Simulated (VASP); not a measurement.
# BaZnAsF: the band gap up a ladder of functionals, part 2 of 5

Aim: the band gap of BaZnAsF at many levels of theory on one cell, with the cost of each. LASPH is on for some levels and off for others; the table marks which. The start is a computed cell from the Materials Project.

VASP 6.6.1, plane waves and PAW; the level of theory is named at each step.

Still holding for the runs below: Spin-orbit coupling is off here; with elements this heavy it splits and shifts levels by tenths of an eV or more.

So far, least gap on mesh and path (eV): step 2 (bands, level LDA, k 3×3×2) 0.0423.

### Step 3. Bands with PBEsol, k 3×3×2

This step: PBEsol; plane waves and PAW (Ba_sv, Zn, As, F) (VASP 6.6.1).

PBEsol restores the gradient expansion of exchange and is tuned for the cells of solids.

INCAR

```
SYSTEM = BaZnAsF
PREC = Accurate
ENCUT = 520
EDIFF = 1E-06
NELM = 100
ISMEAR = 0
SIGMA = 0.02
LREAL = .FALSE.
ALGO = Normal
GGA = PS
NBANDS = 54
LORBIT = 11
LWAVE = .FALSE.
LCHARG = .FALSE.
KPAR = 2
NCORE = 4
```

POSCAR

```
BaZnAsF
1.0
    4.2992330000      0.0000000000      0.0000000000
    0.0000000000      4.2992330000      0.0000000000
    0.0000000000      0.0000000000      9.6216940000
Ba Zn As F
2 2 2 2
Direct
    0.0000000000      0.5000000000      0.8354870000
    0.5000000000      0.0000000000      0.1645130000
    0.5000000000      0.5000000000      0.5000000000
    0.0000000000      0.0000000000      0.5000000000
    0.0000000000      0.5000000000      0.3433890000
    0.5000000000      0.0000000000      0.6566110000
    0.5000000000      0.5000000000      0.0000000000
    0.0000000000      0.0000000000      0.0000000000
```

KPOINTS

```
Automatic mesh
0
Gamma
3 3 2
0 0 0
```

KPOINTS_OPT

```
Line mode
12
Line-mode
Reciprocal
  0.00000000   0.00000000   0.00000000 GAMMA
  0.00000000   0.50000000   0.00000000 X

  0.00000000   0.50000000   0.00000000 X
  0.50000000   0.50000000   0.00000000 M

  0.50000000   0.50000000   0.00000000 M
  0.00000000   0.00000000   0.00000000 GAMMA

  0.00000000   0.00000000   0.00000000 GAMMA
  0.00000000   0.00000000   0.50000000 Z

  0.00000000   0.00000000   0.50000000 Z
  0.00000000   0.50000000   0.50000000 R

  0.00000000   0.50000000   0.50000000 R
  0.50000000   0.50000000   0.50000000 A

  0.50000000   0.50000000   0.50000000 A
  0.00000000   0.00000000   0.50000000 Z

  0.00000000   0.50000000   0.00000000 X
  0.00000000   0.50000000   0.50000000 R

  0.50000000   0.50000000   0.00000000 M
  0.50000000   0.50000000   0.50000000 A
```

PAW data sets: Ba_sv, Zn, As and F (PBE family, release 64).

Command:

```bash
$ mpirun -np 8 vasp_std
```

What it wrote:

```text
[banner, memory and clock lines left out]
running    8 mpi-ranks, on    1 nodes
 distrk:  each k-point on    4 cores,    2 groups
 distr:  one band on    4 cores,    1 groups

 POSCAR found type information on POSCAR BaZnAsF
 POSCAR found :  4 types and       8 ions
 [... a notice as in an earlier step ...]

 LDA part: xc-table for (Slater+PW92), standard interpolation
 POSCAR, INCAR and KPOINTS ok, starting setup
 FFT: planning ... GRIDC
 FFT: planning ... GRID_SOFT
 FFT: planning ... GRID
 WAVECAR not read
 entering main loop
       N       E                     dE             d eps       ncg     rms          rms(c)
DAV:   1     0.594754864511E+03    0.59475E+03   -0.28632E+04   648   0.130E+03
DAV:   2     0.394579932382E+02   -0.55530E+03   -0.51016E+03   672   0.328E+02
DAV:   3    -0.352822330856E+02   -0.74740E+02   -0.73068E+02   746   0.129E+02
DAV:   4    -0.390304184997E+02   -0.37482E+01   -0.37226E+01   892   0.242E+01
DAV:   5    -0.391143743995E+02   -0.83956E-01   -0.83872E-01   866   0.343E+00    0.102E+01
DAV:   6    -0.362777128011E+02    0.28367E+01   -0.81584E+00   834   0.292E+01    0.660E+00
DAV:   7    -0.362069035000E+02    0.70809E-01   -0.13161E+00   754   0.564E+00    0.342E+00
DAV:   8    -0.361598845555E+02    0.47019E-01   -0.10837E-01   782   0.182E+00    0.818E-01
DAV:   9    -0.361577278088E+02    0.21567E-02   -0.21391E-02   880   0.793E-01    0.192E-01
DAV:  10    -0.361585686662E+02   -0.84086E-03   -0.49802E-03   752   0.300E-01    0.946E-02
DAV:  11    -0.361588740039E+02   -0.30534E-03   -0.37435E-04   818   0.109E-01    0.351E-02
DAV:  12    -0.361589330058E+02   -0.59002E-04   -0.93073E-05   794   0.434E-02    0.798E-03
DAV:  13    -0.361589356824E+02   -0.26766E-05   -0.89008E-06   752   0.120E-02    0.322E-03
DAV:  14    -0.361589358309E+02   -0.14858E-06   -0.93966E-07   556   0.446E-03
   1 F= -.36158936E+02 E0= -.36158936E+02  d E =-.170652E-06
 Start KPOINTS_OPT (optional k-point list driver)
k-point batch [1-6\108]
       N       E                     dE             ncg
DAV:   1     0.113152307812E+04   -0.33658E+03      648
DAV:   2    -0.210411656528E+04   -0.32356E+04      656
DAV:   3    -0.257146704069E+04   -0.46735E+03      762
DAV:   4    -0.259709546841E+04   -0.25628E+02      848
DAV:   5    -0.259767051236E+04   -0.57504E+00      884
DAV:   6    -0.259767859044E+04   -0.80781E-02      848
DAV:   7    -0.259767866450E+04   -0.74063E-04      884
DAV:   8    -0.259767866650E+04   -0.20002E-05      618
DAV:   9    -0.259767866660E+04   -0.95207E-07      492
[...]
k-point batch [103-108\108]
       N       E                     dE             ncg
DAV:   1     0.968413814511E+03   -0.12311E+05      648
DAV:   2    -0.224358780808E+04   -0.32120E+04      680
DAV:   3    -0.266423417495E+04   -0.42065E+03      754
DAV:   4    -0.268657614778E+04   -0.22342E+02      888
DAV:   5    -0.268701299822E+04   -0.43685E+00      912
DAV:   6    -0.268702089520E+04   -0.78970E-02      888
DAV:   7    -0.268702091344E+04   -0.18241E-04      824
DAV:   8    -0.268702091363E+04   -0.19273E-06      610
```

Elapsed: 35 s, on 8 MPI ranks of Intel Xeon 6975P-C (Granite Rapids), shared host; peak memory 1.6 GiB; 4.1 min of CPU time.

OUTCAR, selected parts (step 3):

```text
 Found      6 irreducible k-points:

   NELECT =      68.0000    total number of electrons

 E-fermi :   2.7878

 k-point     1 :       0.0000    0.0000    0.0000
  band No.  band energies     occupation
    ...
     30       0.6960      2.00000
     31       0.6960      2.00000
     32       2.1093      2.00000
     33       2.7257      1.99999
     34       2.7257      1.99999
     35       2.8475      0.00002
     36       4.1068      0.00000
     37       4.3336      0.00000
     38       5.0001      0.00000
     39       5.9165      0.00000
    ...

 k-point     2 :       0.3333    0.0000    0.0000
  band No.  band energies     occupation
    ...
     30      -1.4150      2.00000
     31       1.2786      2.00000
     32       1.3142      2.00000
     33       2.0624      2.00000
     34       2.3434      2.00000
     35       4.1127      0.00000
     36       4.7956      0.00000
     37       4.9396      0.00000
     38       6.3368      0.00000
     39       6.3502      0.00000
    ...

  Total       -3.3826629     -3.3826629     -3.6092146      0.0000000     -0.0000000      0.0000000
  in kB      -30.4744445    -30.4744445    -32.5154511      0.0000000     -0.0000000      0.0000000
  external PRESSURE =     -31.1547801 kB  Pullay stress =       0.0000000 kB

 POSITION                                       TOTAL-FORCE (eV/Angst)
 -----------------------------------------------------------------------------------
      0.00000      2.14962      8.03880         0.000000     -0.000000      0.115742
      2.14962      0.00000      1.58289         0.000000     -0.000000     -0.115742
      2.14962      2.14962      4.81085         0.000000      0.000000      0.000000
      0.00000      0.00000      4.81085         0.000000     -0.000000      0.000000
      0.00000      2.14962      3.30398         0.000000      0.000000      0.178204
      2.14962      0.00000      6.31771         0.000000     -0.000000     -0.178204
      2.14962      2.14962      0.00000         0.000000     -0.000000      0.000000
      0.00000      0.00000      0.00000        -0.000000      0.000000      0.000000
 -----------------------------------------------------------------------------------
    total drift:                                0.000000      0.000000      0.000000

  FREE ENERGIE OF THE ION-ELECTRON SYSTEM (eV)
  ---------------------------------------------------
  free  energy   TOTEN  =       -36.1589358309 eV

  energy  without entropy=      -36.1589356603  energy(sigma->0) =      -36.15893575

 total charge
# of ion       s       p       d       tot
------------------------------------------
    1        1.996   5.606   0.260   7.862
    2        1.996   5.606   0.260   7.862
    3        0.514   0.412   9.760  10.687
    4        0.514   0.412   9.760  10.687
    5        1.212   1.563   0.016   2.790
    6        1.212   1.563   0.016   2.790
    7        1.733   4.341   0.000   6.074
    8        1.733   4.341   0.000   6.074
--------------------------------------------------
tot         10.911  23.845  20.071  54.828

[... 9 parts as in an earlier step ...]

[... 5 further parts left out ...]
```

The PAW data sets were made with PBE, which is usual practice but a small mismatch for other functionals. At this level the cell is under a tension of 3.1 GPa, so at these settings it is away from equilibrium.

Numbers from this step:

- free energy (TOTEN): -36.16 eV
- Fermi energy: 2.788 eV
- pressure: -3.115 GPa
- least gap on mesh and path: 0.1217 eV
- least direct gap on mesh and path: 0.1218 eV

Electronic bands along the path, in eV, zero at the valence-band top; v1 is the highest filled band, c1 the lowest empty one:

| point | v4 | v3 | v2 | v1 | c1 | c2 | c3 | c4 |
| --- | --- | --- | --- | --- | --- | --- | --- | --- |
| Γ | -2.03 | -0.62 | 0.00 | 0.00 | 0.12 | 1.38 | 1.61 | 2.27 |
| 0.45 of the way | -1.72 | -1.24 | -0.58 | -0.17 | 1.09 | 2.17 | 2.49 | 3.02 |
| X | -1.10 | -1.10 | -0.86 | -0.86 | 1.64 | 1.64 | 2.71 | 2.71 |
| 0.55 of the way | -2.28 | -2.28 | -1.59 | -1.59 | 2.26 | 2.26 | 2.89 | 2.89 |
| M | -2.40 | -2.40 | -2.37 | -2.37 | 2.13 | 2.13 | 2.74 | 2.74 |
| 0.55 of the way | -2.79 | -1.37 | -1.15 | -0.78 | 2.46 | 2.68 | 2.93 | 3.11 |
| Γ | -2.03 | -0.62 | 0.00 | 0.00 | 0.12 | 1.38 | 1.61 | 2.27 |
| 0.55 of the way | -2.03 | -0.80 | 0.00 | 0.00 | 0.17 | 1.41 | 1.92 | 1.99 |
| Z | -2.03 | -0.93 | -0.01 | -0.01 | 0.22 | 1.49 | 1.73 | 2.24 |
| 0.45 of the way | -1.70 | -1.06 | -0.60 | -0.19 | 1.13 | 2.12 | 2.45 | 3.38 |
| R | -1.05 | -1.05 | -0.85 | -0.85 | 1.72 | 1.72 | 2.70 | 2.70 |
| 0.45 of the way | -2.07 | -2.07 | -1.49 | -1.49 | 2.48 | 2.48 | 2.99 | 2.99 |
| A | -2.40 | -2.40 | -2.36 | -2.36 | 2.33 | 2.33 | 2.80 | 2.80 |
| 0.55 of the way | -2.86 | -1.37 | -1.07 | -0.74 | 2.52 | 2.85 | 2.95 | 3.59 |
| Z | -2.03 | -0.93 | -0.01 | -0.01 | 0.22 | 1.49 | 1.73 | 2.24 |
| jump to X | -1.10 | -1.10 | -0.86 | -0.86 | 1.64 | 1.64 | 2.71 | 2.71 |
| 0.55 of the way | -1.07 | -1.07 | -0.85 | -0.85 | 1.68 | 1.68 | 2.72 | 2.72 |
| R | -1.05 | -1.05 | -0.85 | -0.85 | 1.72 | 1.72 | 2.70 | 2.70 |
| jump to M | -2.40 | -2.40 | -2.37 | -2.37 | 2.13 | 2.13 | 2.74 | 2.74 |
| 0.45 of the way | -2.38 | -2.38 | -2.38 | -2.38 | 2.21 | 2.21 | 2.77 | 2.77 |
| A | -2.40 | -2.40 | -2.36 | -2.36 | 2.33 | 2.33 | 2.80 | 2.80 |

Of the projections kept (Ba, Zn, As, F), the largest for each band there; the rest of the weight can lie on other orbitals:

| point | v4 | v3 | v2 | v1 | c1 | c2 | c3 | c4 |
| --- | --- | --- | --- | --- | --- | --- | --- | --- |
| Γ | As 0.58 | As 0.63 | As 0.75 | As 0.75 | Zn 0.85 | Zn 0.41 | As 0.55 | Ba 0.49 |
| X | As 0.68 | As 0.68 | As 0.67 | As 0.67 | Zn 0.46 | Zn 0.46 | Ba 0.64 | Ba 0.64 |
| M | As 0.61 | As 0.61 | As 0.60 | As 0.60 | Ba 0.44 | Ba 0.44 | Zn 0.40 | Zn 0.40 |
| Γ | As 0.58 | As 0.63 | As 0.75 | As 0.75 | Zn 0.85 | Zn 0.41 | As 0.55 | Ba 0.49 |
| Z | As 0.58 | As 0.69 | As 0.76 | As 0.76 | Zn 0.89 | Zn 0.43 | Ba 0.73 | As 0.53 |
| R | As 0.69 | As 0.69 | As 0.67 | As 0.67 | Zn 0.51 | Zn 0.51 | Ba 0.67 | Ba 0.67 |

Force by atom:

```csv
atom,x (eV/Å),y (eV/Å),z (eV/Å),size
Ba1,0.000,0.000,0.116,0.116
Ba2,0.000,0.000,-0.116,0.116
Zn3,0.000,0.000,0.000,0.000
Zn4,0.000,0.000,0.000,0.000
As5,0.000,0.000,0.178,0.178
As6,0.000,0.000,-0.178,0.178
F7,0.000,0.000,0.000,0.000
F8,0.000,0.000,0.000,0.000
```

The gap is 0.12 eV, direct at Γ. Against LDA that is +0.08 eV; the cost is about the same.

### Step 4. Bands with r2SCAN, k 3×3×2

This step: r2SCAN; plane waves and PAW (Ba_sv, Zn, As, F) (VASP 6.6.1).

r2SCAN adds the kinetic-energy density, costs more than a GGA and is run with LASPH.

INCAR, as its differences from that of step 3:

```diff
@@ -9,3 +9,4 @@
 ALGO = Normal
-GGA = PS
+METAGGA = R2SCAN
+LASPH = .TRUE.
 NBANDS = 54
```

POSCAR is that of step 3.

KPOINTS is that of step 3.

KPOINTS_OPT is that of step 3.

Command:

```bash
$ mpirun -np 8 vasp_std
```

What it wrote:

```text
[banner, memory and clock lines left out]
running    8 mpi-ranks, on    1 nodes
[...]
[... a notice as in an earlier step ...]

 LDA part: xc-table for (None), standard interpolation
 POSCAR, INCAR and KPOINTS ok, starting setup
[...]
entering main loop
       N       E                     dE             d eps       ncg     rms          rms(c)
DAV:   1     0.512240876195E+03    0.51224E+03   -0.29548E+04   648   0.134E+03
DAV:   2    -0.576063070551E+02   -0.56985E+03   -0.52361E+03   672   0.339E+02
DAV:   3    -0.135851841683E+03   -0.78246E+02   -0.76542E+02   756   0.133E+02
DAV:   4    -0.139587443246E+03   -0.37356E+01   -0.37039E+01   916   0.249E+01
[...]
DAV:  12    -0.122657066119E+03   -0.18843E-03   -0.30054E-04   716   0.101E-01    0.212E-02
DAV:  13    -0.122657071941E+03   -0.58215E-05   -0.33131E-05   850   0.317E-02    0.118E-02
DAV:  14    -0.122657071378E+03    0.56246E-06   -0.35624E-06   724   0.755E-03
   1 F= -.12265707E+03 E0= -.12265707E+03  d E =-.286208E-49
 Start KPOINTS_OPT (optional k-point list driver)
k-point batch [1-6\108]
       N       E                     dE             ncg
DAV:   1     0.112779410291E+04   -0.34031E+03      648
DAV:   2    -0.226335626858E+04   -0.33912E+04      664
DAV:   3    -0.274402240960E+04   -0.48067E+03      762
DAV:   4    -0.276849727097E+04   -0.24475E+02      840
DAV:   5    -0.276906648374E+04   -0.56921E+00      906
DAV:   6    -0.276907680150E+04   -0.10318E-01      842
DAV:   7    -0.276907684470E+04   -0.43200E-04      922
DAV:   8    -0.276907684503E+04   -0.32983E-06      610
[...]
k-point batch [103-108\108]
       N       E                     dE             ncg
DAV:   1     0.952617204523E+03   -0.12327E+05      648
DAV:   2    -0.240610467857E+04   -0.33587E+04      680
DAV:   3    -0.283734905909E+04   -0.43124E+03      762
DAV:   4    -0.285882287936E+04   -0.21474E+02      850
DAV:   5    -0.285926702527E+04   -0.44415E+00      928
DAV:   6    -0.285927461872E+04   -0.75934E-02      864
DAV:   7    -0.285927464055E+04   -0.21829E-04      856
DAV:   8    -0.285927464071E+04   -0.16863E-06      594
```

Wall time 91 s (8 MPI ranks); peak memory 1.6 GiB.

Parts of OUTCAR (step 4):

```text
  Total       -1.7581551     -1.7581551     -1.9797743      0.0000000      0.0000000      0.0000000
  in kB      -15.8392371    -15.8392371    -17.8358064      0.0000000      0.0000000      0.0000000
  external PRESSURE =     -16.5047602 kB  Pullay stress =       0.0000000 kB

 POSITION                                       TOTAL-FORCE (eV/Angst)
 -----------------------------------------------------------------------------------
      0.00000      2.14962      8.03880         0.000000     -0.000000      0.115199
      2.14962      0.00000      1.58289         0.000000      0.000000     -0.115199
      2.14962      2.14962      4.81085         0.000000      0.000000      0.000000
      0.00000      0.00000      4.81085         0.000000     -0.000000      0.000000
      0.00000      2.14962      3.30398        -0.000000      0.000000      0.270102
      2.14962      0.00000      6.31771         0.000000     -0.000000     -0.270102
      2.14962      2.14962      0.00000         0.000000     -0.000000      0.000000
      0.00000      0.00000      0.00000         0.000000      0.000000      0.000000
 -----------------------------------------------------------------------------------
    total drift:                                0.000000      0.000000      0.000000

  FREE ENERGIE OF THE ION-ELECTRON SYSTEM (eV)
  ---------------------------------------------------
  free  energy   TOTEN  =      -122.6570713784 eV

  energy  without entropy=     -122.6570713784  energy(sigma->0) =     -122.65707138

[... 2 parts as in an earlier step ...]

[... 1 further part left out ...]
[key lines of the parts left out:]
E-fermi :   2.8614
```

Electronic bands along the path, in eV, zero at the valence-band top; v1 is the highest filled band, c1 the lowest empty one:

```
          point     v4     v3     v2     v1    c1    c2    c3    c4
              Γ  -2.07  -0.59   0.00   0.00  0.54  1.82  2.27  2.73
0.45 of the way  -1.75  -1.18  -0.56  -0.18  1.53  2.70  2.91  3.52
              X  -1.08  -1.08  -0.87  -0.87  2.12  2.12  3.15  3.15
0.55 of the way  -2.29  -2.29  -1.60  -1.60  2.69  2.69  3.34  3.34
              M  -2.41  -2.41  -2.38  -2.38  2.56  2.56  3.18  3.18
0.55 of the way  -2.81  -1.36  -1.13  -0.78  2.86  3.14  3.36  3.63
              Γ  -2.07  -0.59   0.00   0.00  0.54  1.82  2.27  2.73
0.55 of the way  -2.07  -0.73   0.00   0.00  0.59  1.87  2.39  2.61
              Z  -2.07  -0.84  -0.01  -0.01  0.63  1.95  2.21  2.84
0.45 of the way  -1.74  -1.03  -0.57  -0.19  1.57  2.64  2.90  3.89
              R  -1.04  -1.04  -0.87  -0.87  2.20  2.20  3.17  3.17
0.45 of the way  -2.07  -2.07  -1.49  -1.49  2.93  2.93  3.46  3.46
              A  -2.40  -2.40  -2.38  -2.38  2.80  2.80  3.24  3.24
0.55 of the way  -2.88  -1.35  -1.06  -0.73  2.96  3.34  3.38  4.11
              Z  -2.07  -0.84  -0.01  -0.01  0.63  1.95  2.21  2.84
      jump to X  -1.08  -1.08  -0.87  -0.87  2.12  2.12  3.15  3.15
0.55 of the way  -1.06  -1.06  -0.87  -0.87  2.16  2.16  3.17  3.17
              R  -1.04  -1.04  -0.87  -0.87  2.20  2.20  3.17  3.17
      jump to M  -2.41  -2.41  -2.38  -2.38  2.56  2.56  3.18  3.18
0.45 of the way  -2.40  -2.40  -2.39  -2.39  2.65  2.65  3.21  3.21
              A  -2.40  -2.40  -2.38  -2.38  2.80  2.80  3.24  3.24
```

Of the projections kept (Ba, Zn, As, F), the largest for each band there; the rest of the weight can lie on other orbitals:

```
point       v4       v3       v2       v1       c1       c2       c3       c4
    Γ  As 0.60  As 0.66  As 0.76  As 0.76  Zn 0.85  Zn 0.40  As 0.57  Ba 0.49
    X  As 0.70  As 0.70  As 0.68  As 0.68  Zn 0.48  Zn 0.48  Ba 0.65  Ba 0.65
    M  As 0.63  As 0.63  As 0.62  As 0.62  Ba 0.44  Ba 0.44  Zn 0.41  Zn 0.41
    Γ  As 0.60  As 0.66  As 0.76  As 0.76  Zn 0.85  Zn 0.40  As 0.57  Ba 0.49
    Z  As 0.59  As 0.71  As 0.76  As 0.76  Zn 0.88  Zn 0.43  Ba 0.71  As 0.53
    R  As 0.70  As 0.70  As 0.68  As 0.68  Zn 0.52  Zn 0.52  Ba 0.68  Ba 0.68
```

The gap is 0.54 eV, direct at Γ. Against LDA that is +0.50 eV; this run took 2.7 times the core time.

(Continued in part 3 of 5.)

[Lines on the potential files, build, host, timing and source positions are cut from VASP's logs without a mark.]

[Logs are printed without paths, hosts, clocks, repeated set-up lines and the standing remarks that a program may print on its own settings, such as how far it seeks lower states.]

[Hosts, paths, dates, database ids (printed as entryN), source tags and the programs' standing remarks are cut or masked in the printed files.]

[A measured line is paired with the nearest computed mode of its activity, which favours agreement.]

[In band tables of VASP the shares of atoms and orbitals are scaled to a sum of 1 inside the atoms' spheres.]
